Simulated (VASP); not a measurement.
# AsRu (F-43m) in VASP: a series of runs, part 2 of 2

VASP 6.6.1. The steps go on from the part before.

### Step 3. Single point, PBE

INCAR

```
  ALGO = Normal
  EDIFF = 1E-6
  ENCUT = 500
  GGA = PE
  GGA_COMPAT = False
  ISIF = 2
  ISMEAR = 0
  LASPH = True
  LCHARG = False
  LREAL = False
  LWAVE = False
  NBANDS = 16
  NELM = 120
  PREC = Accurate
  SIGMA = 0.1
```

KPOINTS

```
k-points
0
Gamma
  18 18 18
```

POSCAR

```
AsRu
1.0
    0.0000000000      2.7355508914      2.7355508914
    2.7355508914      0.0000000000      2.7355508914
    2.7355508914      2.7355508914      0.0000000000
As Ru
1 1
Direct
    0.2500000000      0.2500000000      0.2500000000
    0.0000000000      0.0000000000      0.0000000000
```

Potentials or basis: VASP PAW PBE potentials, release 64 (As, Ru_pv).

On the command line:

```bash
$ cat potpaw_PBE.64/As/POTCAR potpaw_PBE.64/Ru_pv/POTCAR > POTCAR
$ mpirun -np 1 vasp_std > vasp.out
```

OUTCAR:

```text
EDIFF = 1E-6
   ENCUT = 500
   GGA = PE
   ISIF = 2
   ISMEAR = 0
   LASPH = True
   LREAL = False
   NELM = 120
   PREC = Accurate

 ion  position               nearest neighbor table
   1  0.250  0.250  0.250-   2 2.37   2 2.37   2 2.37   2 2.37
   2  0.000  0.000  0.000-   1 2.37   1 2.37   1 2.37   1 2.37

  LATTYP: Found a face centered cubic cell.
 ALAT       =     5.4711017828

  Lattice vectors:

 A1 = (   0.0000000000,   2.7355508914,   2.7355508914)
 A2 = (   2.7355508914,   0.0000000000,   2.7355508914)
 A3 = (   2.7355508914,   2.7355508914,   0.0000000000)

Analysis of symmetry for initial positions (statically):
=====================================================================
 Subroutine PRICEL returns:
 Original cell was already a primitive cell.

 Routine SETGRP: Setting up the symmetry group for a
 face centered cubic supercell.

 Subroutine GETGRP returns: Found 24 space group operations
 (whereof 24 operations were pure point group operations)
 out of a pool of 48 trial point group operations.

The static configuration has the point symmetry T_d .

Analysis of symmetry for dynamics (positions and initial velocities):
=====================================================================
 Subroutine PRICEL returns:
 Original cell was already a primitive cell.

 Routine SETGRP: Setting up the symmetry group for a
 face centered cubic supercell.

 Subroutine GETGRP returns: Found 24 space group operations
 (whereof 24 operations were pure point group operations)
 out of a pool of 48 trial point group operations.

The dynamic configuration has the point symmetry T_d .

 Subroutine INISYM returns: Found 24 space group operations
 (whereof 24 operations are pure point group operations),
 and found     1 'primitive' translations

----------------------------------------------------------------------------------------

                                     Primitive cell

  volume of cell :      40.9416

  direct lattice vectors                    reciprocal lattice vectors
     0.000000000  2.735550891  2.735550891    -0.182778541  0.182778541  0.182778541
     2.735550891  0.000000000  2.735550891     0.182778541 -0.182778541  0.182778541
     2.735550891  2.735550891  0.000000000     0.182778541  0.182778541 -0.182778541

  length of vectors
     3.868653171  3.868653171  3.868653171     0.316581719  0.316581719  0.316581719

  position of ions in fractional coordinates (direct lattice)
     0.250000000  0.250000000  0.250000000
     0.000000000  0.000000000  0.000000000

  ion indices of the primitive-cell ions
   primitive index   ion index
                 1           1
                 2           2

----------------------------------------------------------------------------------------

 KPOINTS: k-points

Automatic generation of k-mesh.
 Grid dimensions read from file:
 generate k-points for:   18   18   18

 Generating k-lattice:

  Cartesian coordinates                     Fractional coordinates (reciprocal lattice)
    -0.010154363  0.010154363  0.010154363     0.055555556  0.000000000  0.000000000
     0.010154363 -0.010154363  0.010154363     0.000000000  0.055555556  0.000000000
     0.010154363  0.010154363 -0.010154363     0.000000000  0.000000000  0.055555556

  Length of vectors
     0.017587873  0.017587873  0.017587873

  Shift w.r.t. Gamma in fractional coordinates (k-lattice)
     0.000000000  0.000000000  0.000000000

 Subroutine IBZKPT returns following result:
 ===========================================

 Found    195 irreducible k-points:

 Following reciprocal coordinates:
            Coordinates               Weight
  0.000000  0.000000  0.000000      1.000000
  0.055556  0.000000  0.000000      8.000000
  0.111111  0.000000  0.000000      8.000000
  0.166667  0.000000  0.000000      8.000000
  0.222222  0.000000  0.000000      8.000000
  0.277778  0.000000  0.000000      8.000000
[... 16 lines left out ...]
 -0.277778  0.055556  0.000000     24.000000
 -0.222222  0.055556  0.000000     24.000000
 [... further k-points ...]
   k-points           NKPTS =    195   k-points in BZ     NKDIM =    195   number of bands    NBANDS=     16
   number of dos      NEDOS =    301   number of ions     NIONS =      2
   total plane-waves  NPLWV =  21952
   dimension x,y,z NGX =    28 NGY =   28 NGZ =   28
   dimension x,y,z NGXF=    56 NGYF=   56 NGZF=   56
   ions per type =               1   1
   NGX,Y,Z   is equivalent  to a cutoff of  12.03, 12.03, 12.03 a.u.
   NGXF,Y,Z  is equivalent  to a cutoff of  24.06, 24.06, 24.06 a.u.
 SYSTEM =  unknown system
   PREC   = accura    normal or accurate (medium, high low for compatibility)
   ISTART =      0    job   : 0-new  1-cont  2-samecut
   ICHARG =      2    charge: 1-file 2-atom 10-const
   ISPIN  =      1    spin polarized calculation?
   LNONCOLLINEAR =      F non collinear calculations
   LSORBIT =      F    spin-orbit coupling
   LASPH  =      T    aspherical Exc in radial PAW
   ENCUT  =  500.0 eV  36.75 Ry    6.06 a.u.   7.05  7.05  7.05*2*pi/ulx,y,z
   NELM   =    120;   NELMIN=  2; NELMDL= -5     # of ELM steps
   EDIFF  = 0.1E-05   stopping-criterion for ELM
   LREAL  =      F    real-space projection
   EDIFFG = 0.1E-04   stopping-criterion for IOM
   NSW    =      0    number of steps for IOM
   IBRION =     -1    ionic relax: 0-MD 1-quasi-New 2-CG
   NFREE  =      0    steps in history (QN), initial steepest desc. (CG)
   ISIF   =      2    stress and relaxation
   ISYM   =      2    0-nonsym 1-usesym 2-fastsym
   POTIM  = 0.5000    time-step for ionic-motion
   TEBEG  =    0.0;   TEEND  =   0.0 temperature during run
   PSTRESS=    0.0 pullay stress
   NELECT =      19.0000    total number of electrons
   NUPDOWN=      -1.0000    fix difference up-down
   EMIN   =  10.00;   EMAX   =-10.00  energy-range for DOS
   EFERMI =   0.00;   METHOD = LEGACY
   ISMEAR =     0;   SIGMA  =   0.10  broadening in eV -4-tet -1-fermi 0-gaus
   EFERMI_NEDOS =   21; number of points for ismear=-14 and -15
   IALGO  =     38    algorithm
   IMIX   =      4    mixing-type and parameters
     AMIX     =   0.40;   BMIX     =  1.00
     AMIX_MAG =   1.60;   BMIX_MAG =  1.00
  volume/ion in A,a.u.               =      20.47       138.14
  Fermi-wavevector in a.u.,A,eV,Ry     =   1.267471  2.395172 21.857511  1.606482
  Thomas-Fermi vector in A             =   2.400617
   LORBIT       =      0    0 simple, 1 ext, 2 COOP (PROOUT), +10 PAW based schemes
   GGA     = PE    functional components
   LHFCALC =     F    Hartree Fock is set to
   AEXX    =    0.0000 exact exchange contribution
   IVDW    =     0    specifies the selected vdW correction
   LEPSILON=     F    determine dielectric tensor
   LRPA    =     F    only Hartree local field effects (RPA)
 non-spin polarized calculation
 Gauss-broadening in eV      SIGMA  =   0.10
  energy-cutoff  :      500.00
  volume of cell :       40.94
 maximum number of plane-waves:      1056
   NGX = 15   NGY = 15   NGZ = 15

 number of electron      19.0000001 magnetization

 Free energy of the ion-electron system (eV)
  ---------------------------------------------------
  ext. energy  EPLUGINS =         0.00000000
  ---------------------------------------------------
  free energy    TOTEN  =       -13.62036656 eV

  energy without entropy =      -13.61506353  energy(sigma->0) =      -13.61771505

 E-fermi :   5.8756     XC(G=0): -10.6184

 val. band max:        5.8743309771   @ k =  -0.2778   0.3889   0.1111
 cond. band min:       5.8873135663   @ k =  -0.2222   0.3889   0.1667
 fundamental gap:      0.0129825892
 Fermi energy:         5.8755982117

 k-point     1 :       0.0000    0.0000    0.0000
  band No.  band energies     occupation
      1     -36.2900      2.00000
      2     -36.2900      2.00000
      3     -36.2900      2.00000
      4      -6.2324      2.00000
      5       1.9020      2.00000
      6       1.9020      2.00000
[... 8 lines left out ...]
     15      14.3867      0.00000
     16      14.3867      0.00000
[... 419 lines left out ...]
 k-point    24 :      -0.2222    0.0556    0.0000
  band No.  band energies     occupation
      1     -36.3039      2.00000
      2     -36.2931      2.00000
      3     -36.2920      2.00000
      4      -5.7236      2.00000
      5       1.5027      2.00000
      6       2.1413      2.00000
[... 8 lines left out ...]
     15      15.1746      0.00000
     16      15.1823      0.00000

 [... further k-points ...]

------------------------ aborting loop because EDIFF is reached ----------------------------------------

  FORCE on cell =-STRESS in cart. coord.  units (eV):
  Direction    XX          YY          ZZ          XY          YZ          ZX
  --------------------------------------------------------------------------------------
  -------------------------------------------------------------------------------------
  Total        0.0514681      0.0514681      0.0514681     -0.0000000     -0.0000000      0.0000000
  in kB        2.0141135      2.0141135      2.0141135     -0.0000000     -0.0000000      0.0000000
  external PRESSURE =       2.0141135 kB  Pullay stress =       0.0000000 kB

 VOLUME and BASIS-vectors are now :
 -----------------------------------------------------------------------------
  energy-cutoff  :      500.00
  volume of cell :       40.94
      direct lattice vectors                 reciprocal lattice vectors
     0.000000000  2.735550891  2.735550891    -0.182778541  0.182778541  0.182778541
     2.735550891  0.000000000  2.735550891     0.182778541 -0.182778541  0.182778541
     2.735550891  2.735550891  0.000000000     0.182778541  0.182778541 -0.182778541

 POSITION                                       TOTAL-FORCE (eV/Angst)
 -----------------------------------------------------------------------------------
      1.36778      1.36778      1.36778         0.000000      0.000000      0.000000
      0.00000      0.00000      0.00000        -0.000000     -0.000000     -0.000000
 -----------------------------------------------------------------------------------
    total drift:                               -0.000000     -0.000000     -0.000000

  FREE ENERGIE OF THE ION-ELECTRON SYSTEM (eV)
  ---------------------------------------------------
  free  energy   TOTEN  =       -13.6203665627 eV

  energy  without entropy=      -13.6150635309  energy(sigma->0) =      -13.61771505
```

OSZICAR:

```text
N       E                     dE             d eps       ncg     rms          rms(c)
DAV:   1     0.124197491833E+03    0.12420E+03   -0.10050E+04  6600   0.103E+03
DAV:   2    -0.112772619704E+02   -0.13547E+03   -0.13117E+03  7328   0.288E+02
DAV:   3    -0.139082990304E+02   -0.26310E+01   -0.26184E+01  8024   0.421E+01
DAV:   4    -0.139280202477E+02   -0.19721E-01   -0.19717E-01  7752   0.356E+00
DAV:   5    -0.139283325735E+02   -0.31233E-03   -0.31231E-03  8496   0.347E-01    0.987E+00
DAV:   6    -0.137260527210E+02    0.20228E+00   -0.15567E+00  6448   0.124E+01    0.328E+00
DAV:   7    -0.136321382143E+02    0.93915E-01   -0.35752E-01  6296   0.611E+00    0.302E+00
DAV:   8    -0.136200455669E+02    0.12093E-01   -0.23781E-02  7824   0.166E+00    0.169E-01
DAV:   9    -0.136202595913E+02   -0.21402E-03   -0.88196E-04  8032   0.229E-01    0.879E-02
DAV:  10    -0.136203643793E+02   -0.10479E-03   -0.84404E-05  7464   0.633E-02    0.195E-02
DAV:  11    -0.136203663824E+02   -0.20032E-05   -0.58602E-06  7392   0.198E-02    0.430E-03
DAV:  12    -0.136203665627E+02   -0.18023E-06   -0.29167E-06  7544   0.875E-03
   1 F= -.13620367E+02 E0= -.13617715E+02  d E =-.530303E-02
```

stdout:

```text
POSCAR found type information on POSCAR AsRu
 POSCAR found :  2 types and       2 ions
 scaLAPACK will be used
 LDA part: xc-table for (Slater+PW92), standard interpolation
 POSCAR, INCAR and KPOINTS ok, starting setup
 FFT: planning ... GRIDC
 FFT: planning ... GRID_SOFT
 FFT: planning ... GRID
 WAVECAR not read
 entering main loop
```

Wall time 2.4 min (1 thread of Intel Xeon 8481C, shared host); peak memory 0.25 GiB.

What came out:

- Free energy: -13.6204 eV
- Pressure: 0.2 GPa
- Band gap on the k mesh: zero (an odd number of electrons rules out a gap without spin polarisation)

Caveat: an odd number of electrons without spin polarisation forces a metal; a magnetic or distorted state may lie lower.
